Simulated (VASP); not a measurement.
# Si (P6_3/mmc) in VASP: notebook

Runs on Si. Level: PBE. Tasks: single point.

Program: VASP 6.6.1. These are calculated values, not measurements. Logs are shortened: lines on timing, memory, paths and dates and some standing lists are left out, and cuts for length are marked.

## 1. The cell of the first run

The structure is hexagonal, space group P6_3/mmc (No. 194). Conventional cell: a = 2.428 Å, b = 2.428 Å, c = 4.124 Å, α = 90.00°, β = 90.00°, γ = 120.00°. Si (site symmetry -6m2) has 12 Si at 2.43 to 2.49 Å within 3.2 Å.

## 2. Single point, PBE

The input, INCAR:

```
ALGO = Normal
EDIFF = 1E-6
ENCUT = 500
GGA = PE
GGA_COMPAT = False
ISIF = 2
ISMEAR = 1
LASPH = True
LCHARG = False
LREAL = False
LWAVE = False
NBANDS = 11
NELM = 120
PREC = Accurate
SIGMA = 0.3
```

The input, KPOINTS:

```
k-points
0
Gamma
  13 13 7
```

The input, POSCAR:

```
Si
1.0
    2.4275968212      0.0000000000      0.0000000000
   -1.2137984106      2.1023604310      0.0000000000
    0.0000000000      0.0000000000      4.1241333886
Si
2
Direct
    0.3333333333      0.6666666667      0.2500000000
    0.6666666667      0.3333333333      0.7500000000
```

Potentials or basis: VASP PAW PBE potentials, release 64 (Si).

On the command line:

```sh
$ cat potpaw_PBE.64/Si/POTCAR > POTCAR
$ mpirun -np 1 vasp_std > vasp.out
```

OUTCAR:

```text
EDIFF = 1E-6
   ENCUT = 500
   GGA = PE
   ISIF = 2
   ISMEAR = 1
   LASPH = True
   LREAL = False
   NELM = 120
   PREC = Accurate

 ion  position               nearest neighbor table
   1  0.333  0.667  0.250-   2 2.49   2 2.49   2 2.49   2 2.49   2 2.49   2 2.49
   2  0.667  0.333  0.750-   1 2.49   1 2.49   1 2.49   1 2.49   1 2.49   1 2.49

  LATTYP: Found a hexagonal cell.
 ALAT       =     2.4275968212
 C/A-ratio  =     1.6988543372

  Lattice vectors:

 A1 = (   2.4275968212,   0.0000000000,   0.0000000000)
 A2 = (  -1.2137984106,   2.1023604310,   0.0000000000)
 A3 = (   0.0000000000,   0.0000000000,   4.1241333886)

Analysis of symmetry for initial positions (statically):
=====================================================================
 Subroutine PRICEL returns:
 Original cell was already a primitive cell.

 Routine SETGRP: Setting up the symmetry group for a
 hexagonal supercell.

 Subroutine GETGRP returns: Found 24 space group operations
 (whereof 12 operations were pure point group operations)
 out of a pool of 24 trial point group operations.

The static configuration has the point symmetry D_3d.
 The point group associated with its full space group is D_6h.

Analysis of symmetry for dynamics (positions and initial velocities):
=====================================================================
 Subroutine PRICEL returns:
 Original cell was already a primitive cell.

 Routine SETGRP: Setting up the symmetry group for a
 hexagonal supercell.

 Subroutine GETGRP returns: Found 24 space group operations
 (whereof 12 operations were pure point group operations)
 out of a pool of 24 trial point group operations.

The dynamic configuration has the point symmetry D_3d.
 The point group associated with its full space group is D_6h.

 Subroutine INISYM returns: Found 24 space group operations
 (whereof 12 operations are pure point group operations),
 and found     1 'primitive' translations

----------------------------------------------------------------------------------------

                                     Primitive cell

  volume of cell :      21.0483

  direct lattice vectors                    reciprocal lattice vectors
     2.427596821  0.000000000  0.000000000     0.411930017  0.237827916  0.000000000
    -1.213798411  2.102360431  0.000000000     0.000000000  0.475655832  0.000000000
     0.000000000  0.000000000  4.124133389     0.000000000  0.000000000  0.242475183

  length of vectors
     2.427596821  2.427596746  4.124133389     0.475655817  0.475655832  0.242475183

  position of ions in fractional coordinates (direct lattice)
     0.333333333  0.666666667  0.250000000
     0.666666667  0.333333333  0.750000000

  ion indices of the primitive-cell ions
   primitive index   ion index
                 1           1
                 2           2

----------------------------------------------------------------------------------------

 KPOINTS: k-points

Automatic generation of k-mesh.
 Grid dimensions read from file:
 generate k-points for:   13   13    7

 Generating k-lattice:

  Cartesian coordinates                     Fractional coordinates (reciprocal lattice)
     0.031686924  0.018294455  0.000000000     0.076923077  0.000000000  0.000000000
     0.000000000  0.036588910  0.000000000     0.000000000  0.076923077  0.000000000
     0.000000000  0.000000000  0.034639312     0.000000000  0.000000000  0.142857143

  Length of vectors
     0.036588909  0.036588910  0.034639312

  Shift w.r.t. Gamma in fractional coordinates (k-lattice)
     0.000000000  0.000000000  0.000000000

 Subroutine IBZKPT returns following result:
 ===========================================

 Found     84 irreducible k-points:

 Following reciprocal coordinates:
            Coordinates               Weight
  0.000000  0.000000  0.000000      1.000000
  0.076923 -0.000000  0.000000      6.000000
  0.153846 -0.000000  0.000000      6.000000
  0.230769  0.000000  0.000000      6.000000
  0.307692 -0.000000  0.000000      6.000000
  0.384615 -0.000000  0.000000      6.000000
[... 16 lines left out ...]
  0.076923 -0.000000  0.142857     12.000000
  0.153846 -0.000000  0.142857     12.000000
 [... further k-points ...]
   k-points           NKPTS =     84   k-points in BZ     NKDIM =     84   number of bands    NBANDS=     11
   number of dos      NEDOS =    301   number of ions     NIONS =      2
   total plane-waves  NPLWV =   9720
   dimension x,y,z NGX =    18 NGY =   18 NGZ =   30
   dimension x,y,z NGXF=    36 NGYF=   36 NGZF=   60
   ions per type =               2
   NGX,Y,Z   is equivalent  to a cutoff of  12.33, 12.33, 12.09 a.u.
   NGXF,Y,Z  is equivalent  to a cutoff of  24.65, 24.65, 24.19 a.u.
 SYSTEM =  unknown system
   PREC   = accura    normal or accurate (medium, high low for compatibility)
   ISTART =      0    job   : 0-new  1-cont  2-samecut
   ICHARG =      2    charge: 1-file 2-atom 10-const
   ISPIN  =      1    spin polarized calculation?
   LNONCOLLINEAR =      F non collinear calculations
   LSORBIT =      F    spin-orbit coupling
   LASPH  =      T    aspherical Exc in radial PAW
   ENCUT  =  500.0 eV  36.75 Ry    6.06 a.u.   4.43  4.43  7.52*2*pi/ulx,y,z
   NELM   =    120;   NELMIN=  2; NELMDL= -5     # of ELM steps
   EDIFF  = 0.1E-05   stopping-criterion for ELM
   LREAL  =      F    real-space projection
   EDIFFG = 0.1E-04   stopping-criterion for IOM
   NSW    =      0    number of steps for IOM
   IBRION =     -1    ionic relax: 0-MD 1-quasi-New 2-CG
   NFREE  =      0    steps in history (QN), initial steepest desc. (CG)
   ISIF   =      2    stress and relaxation
   ISYM   =      2    0-nonsym 1-usesym 2-fastsym
   POTIM  = 0.5000    time-step for ionic-motion
   TEBEG  =    0.0;   TEEND  =   0.0 temperature during run
   PSTRESS=    0.0 pullay stress
   NELECT =       8.0000    total number of electrons
   NUPDOWN=      -1.0000    fix difference up-down
   EMIN   =  10.00;   EMAX   =-10.00  energy-range for DOS
   EFERMI =   0.00;   METHOD = LEGACY
   ISMEAR =     1;   SIGMA  =   0.30  broadening in eV -4-tet -1-fermi 0-gaus
   EFERMI_NEDOS =   21; number of points for ismear=-14 and -15
   IALGO  =     38    algorithm
   IMIX   =      4    mixing-type and parameters
     AMIX     =   0.40;   BMIX     =  1.00
     AMIX_MAG =   1.60;   BMIX_MAG =  1.00
  volume/ion in A,a.u.               =      10.52        71.02
  Fermi-wavevector in a.u.,A,eV,Ry     =   1.185858  2.240947 19.133317  1.406259
  Thomas-Fermi vector in A             =   2.322043
   LORBIT       =      0    0 simple, 1 ext, 2 COOP (PROOUT), +10 PAW based schemes
   GGA     = PE    functional components
   LHFCALC =     F    Hartree Fock is set to
   AEXX    =    0.0000 exact exchange contribution
   IVDW    =     0    specifies the selected vdW correction
   LEPSILON=     F    determine dielectric tensor
   LRPA    =     F    only Hartree local field effects (RPA)
 non-spin polarized calculation
 Methfessel and Paxton  Order N= 1 SIGMA  =   0.30
  energy-cutoff  :      500.00
  volume of cell :       21.05
 maximum number of plane-waves:       549
 NGX is ok and might be reduce to    18
   NGX =  9   NGY =  9   NGZ = 15

 number of electron       8.0000000 magnetization

 Free energy of the ion-electron system (eV)
  ---------------------------------------------------
  ext. energy  EPLUGINS =         0.00000000
  ---------------------------------------------------
  free energy    TOTEN  =        -8.83963620 eV

  energy without entropy =       -8.83957961  energy(sigma->0) =       -8.83961734

 E-fermi :  14.8843     XC(G=0): -12.5276

 val. band max:       14.8399704173   @ k =   0.3077   0.1538   0.2857
 cond. band min:      14.9279410851   @ k =   0.3846   0.2308   0.0000
 fundamental gap:      0.0879706678
 Fermi energy:        14.8842908425

 k-point     1 :       0.0000    0.0000    0.0000
  band No.  band energies     occupation
      1      -2.7973      2.00000
      2       5.4859      2.00000
      3       5.6005      2.00000
      4      26.5726      0.00000
      5      26.5726      0.00000
      6      26.8032      0.00000
      7      26.8742      0.00000
      8      26.8742      0.00000
      9      29.1815      0.00000
     10      31.4413      0.00000
     11      32.4995      0.00000

 k-point     2 :       0.0769   -0.0000    0.0000
  band No.  band energies     occupation
      1      -2.6030      2.00000
      2       5.6672      2.00000
      3       5.7876      2.00000
      4      23.3517      0.00000
      5      24.7708      0.00000
      6      26.1593      0.00000
      7      28.0260      0.00000
      8      28.9593      0.00000
      9      29.1849      0.00000
     10      30.5600      0.00000
     11      31.1870      0.00000

 k-point     3 :       0.1538   -0.0000    0.0000
  band No.  band energies     occupation
      1      -2.0216      2.00000
      2       6.2111      2.00000
      3       6.3439      2.00000
      4      19.5582     -0.00000
      5      23.1513      0.00000
      6      24.7059      0.00000
      7      26.7137      0.00000
      8      27.1359      0.00000
      9      29.5272      0.00000
     10      29.6329      0.00000
     11      29.9979      0.00000
[... 267 lines left out ...]
 k-point    23 :       0.0769   -0.0000    0.1429
  band No.  band energies     occupation
      1      -2.4291      2.00000
      2       3.5533      2.00000
      3       8.2054      2.00000
      4      23.3203      0.00000
      5      24.6009      0.00000
      6      24.9120      0.00000
      7      27.0065      0.00000
      8      28.9484      0.00000
      9      28.9706      0.00000
     10      30.1479      0.00000
     11      31.2422      0.00000

 k-point    24 :       0.1538   -0.0000    0.1429
  band No.  band energies     occupation
      1      -1.8482      2.00000
      2       4.1124      2.00000
      3       8.7433      2.00000
      4      19.6894     -0.00000
      5      23.2953      0.00000
      6      24.2726      0.00000
      7      24.7727      0.00000
      8      26.8768      0.00000
      9      28.2916      0.00000
     10      29.1890      0.00000
     11      31.6888      0.00000

 [... further k-points ...]

------------------------ aborting loop because EDIFF is reached ----------------------------------------

  FORCE on cell =-STRESS in cart. coord.  units (eV):
  Direction    XX          YY          ZZ          XY          YZ          ZX
  --------------------------------------------------------------------------------------
  -------------------------------------------------------------------------------------
  Total        7.2545372      7.2545366      7.2770478      0.0000000     -0.0000000      0.0000000
  in kB      552.2094803    552.2094350    553.9229675      0.0000000     -0.0000000      0.0000000
  external PRESSURE =     552.7806276 kB  Pullay stress =       0.0000000 kB

 VOLUME and BASIS-vectors are now :
 -----------------------------------------------------------------------------
  energy-cutoff  :      500.00
  volume of cell :       21.05
      direct lattice vectors                 reciprocal lattice vectors
     2.427596821  0.000000000  0.000000000     0.411930017  0.237827916  0.000000000
    -1.213798411  2.102360431  0.000000000     0.000000000  0.475655832  0.000000000
     0.000000000  0.000000000  4.124133389     0.000000000  0.000000000  0.242475183

 POSITION                                       TOTAL-FORCE (eV/Angst)
 -----------------------------------------------------------------------------------
     -0.00000      1.40157      1.03103        -0.000000      0.000000      0.000000
      1.21380      0.70079      3.09310         0.000000     -0.000000      0.000000
 -----------------------------------------------------------------------------------
    total drift:                                0.000000     -0.000000     -0.000000

  FREE ENERGIE OF THE ION-ELECTRON SYSTEM (eV)
  ---------------------------------------------------
  free  energy   TOTEN  =        -8.8396362005 eV

  energy  without entropy=       -8.8395796079  energy(sigma->0) =       -8.83961734
```

Run time: 16 s. Hardware: 1 thread of Intel Xeon 8259CL, shared host; peak memory 0.13 GiB.

What came out:

| Property | Result |
| --- | --- |
| Free energy | -8.8396 eV |
| Pressure | 55.3 GPa |
| Band gap on the k mesh | zero (band 4 reaches 26.57 eV, above the bottom of band 5 at 11.73 eV) |

Stress tensor (GPa, compression positive):
```
55.22  0.00  0.00
 0.00 55.22  0.00
 0.00  0.00 55.39
```

## 3. Single point, PBE

This run uses another cell than the first one, of 10.74 Å³/atom, 1.020 times its volume.

The input, INCAR:

```
PREC     = Accurate       # precision mode
ENCUT    = 500            # plane-wave cutoff, eV
EDIFF    = 1E-6           # SCF threshold, eV
ISMEAR   = 1              # smearing method
SIGMA    = 0.3            # smearing width, eV
LREAL    = F              # projectors in reciprocal space
LASPH    = T              # aspherical terms in the spheres
NELM     = 120            # most SCF steps
ALGO     = Normal         # electronic algorithm
ISIF     = 2              # what is computed and relaxed
LWAVE    = F              # write WAVECAR
LCHARG   = F              # write CHGCAR
GGA      = PE             # functional
NBANDS   = 11             # bands
GGA_COMPAT= F
```

The input, KPOINTS:

```
Automatic mesh
0
Gamma
  13 13 7
```

The input, POSCAR:

```
Si
1.0
    2.4440000000      0.0000000000      0.0000000000
   -1.2220000000      2.1165660000      0.0000000000
    0.0000000000      0.0000000000      4.1520000000
Si
2
Direct
    0.3333333333      0.6666666667      0.2500000000
    0.6666666667      0.3333333333      0.7500000000
```

Potentials or basis: VASP PAW PBE potentials, release 64 (Si).

On the command line:

```sh
$ cat potpaw_PBE.64/Si/POTCAR > POTCAR
$ mpirun -np 1 vasp_std > vasp.out
```

Run time: 18 s. Hardware: 1 thread of Intel Xeon 8259CL, shared host; peak memory 0.13 GiB.

It converged, with:

```
Free energy            : -8.9798 eV
Pressure               : 49.3 GPa
Band gap on the k mesh : zero (band 4 reaches 26.05 eV, above the bottom of band 5 at 11.40 eV)
```

Levels at points of the mesh, in eV from the Fermi level:
| k point | band 1 | band 2 | band 3 | band 4 | band 5 | band 6 | band 7 | band 8 |
| --- | --- | --- | --- | --- | --- | --- | --- | --- |
| (0.00, 0.00, 0.00) | -17.47 | -9.25 | -9.21 | 11.49 | 11.49 | 11.84 | 11.87 | 11.87 |

## 4. Single point, PBE

This run uses another cell than the first one, of 10.95 Å³/atom, 1.041 times its volume.

The input, INCAR:

```
SYSTEM = Si
PREC = Accurate
ENCUT = 500
EDIFF = 1E-6
ISMEAR = 1
SIGMA = 0.3
LREAL = .FALSE.
LASPH = .TRUE.
NELM = 120
ALGO = Normal
ISIF = 2
LWAVE = .FALSE.
LCHARG = .FALSE.
GGA = PE
NBANDS = 11
GGA_COMPAT = .FALSE.
```

The input, KPOINTS:

```
regular mesh
0
G
  13 13 7
  0 0 0
```

The input, POSCAR:

```
Si
1.0
    2.4601859022      0.0000000000      0.0000000000
   -1.2300929511      2.1305834019      0.0000000000
    0.0000000000      0.0000000000      4.1794974901
Si
2
Direct
    0.3333333333      0.6666666667      0.2500000000
    0.6666666667      0.3333333333      0.7500000000
```

On the command line:

```sh
$ cat potpaw_PBE.64/Si/POTCAR > POTCAR
$ mpirun -np 1 vasp_std > vasp.out
```

Run time: 18 s. Hardware: 1 thread of Intel Xeon 8259CL, shared host; peak memory 0.13 GiB.

It converged, with:

* Free energy: -9.1046 eV
* Pressure: 43.9 GPa
* Band gap on the k mesh: zero (band 4 reaches 25.54 eV, above the bottom of band 5 at 11.09 eV)

Stress tensor (GPa, compression positive):
```
43.93  0.00  0.00
 0.00 43.93  0.00
 0.00  0.00 43.75
```

Levels at points of the mesh, in eV from the Fermi level:
```
           k point  band 1  band 2  band 3  band 4  band 5  band 6  band 7  band 8  band 9
(0.00, 0.00, 0.00)  -17.26   -9.14   -9.10   11.30   11.30   11.76   11.76   11.76   13.73
```

## 5. Summary

```tsv
cell	gap on the mesh (eV)	pressure (GPa)
a = 2.428, b = 2.428, c = 4.124 Å, angles 90.0, 90.0, 120.0°, 2 atoms	none	55.3
a = 2.444, b = 2.444, c = 4.152 Å, angles 90.0, 90.0, 120.0°, 2 atoms	none	49.3
a = 2.460, b = 2.460, c = 4.179 Å, angles 90.0, 90.0, 120.0°, 2 atoms	none	43.9
```

Alike in all rows: task single point; level PBE; potentials or basis VASP PAW PBE potentials, release 64 (Si); no spin polarisation; k mesh 13 × 13 × 7; cutoff (eV) 500; smearing methfessel-paxton 0.3 eV.

Total energies depend on the potentials used, so only differences within one code and one set of settings carry meaning.
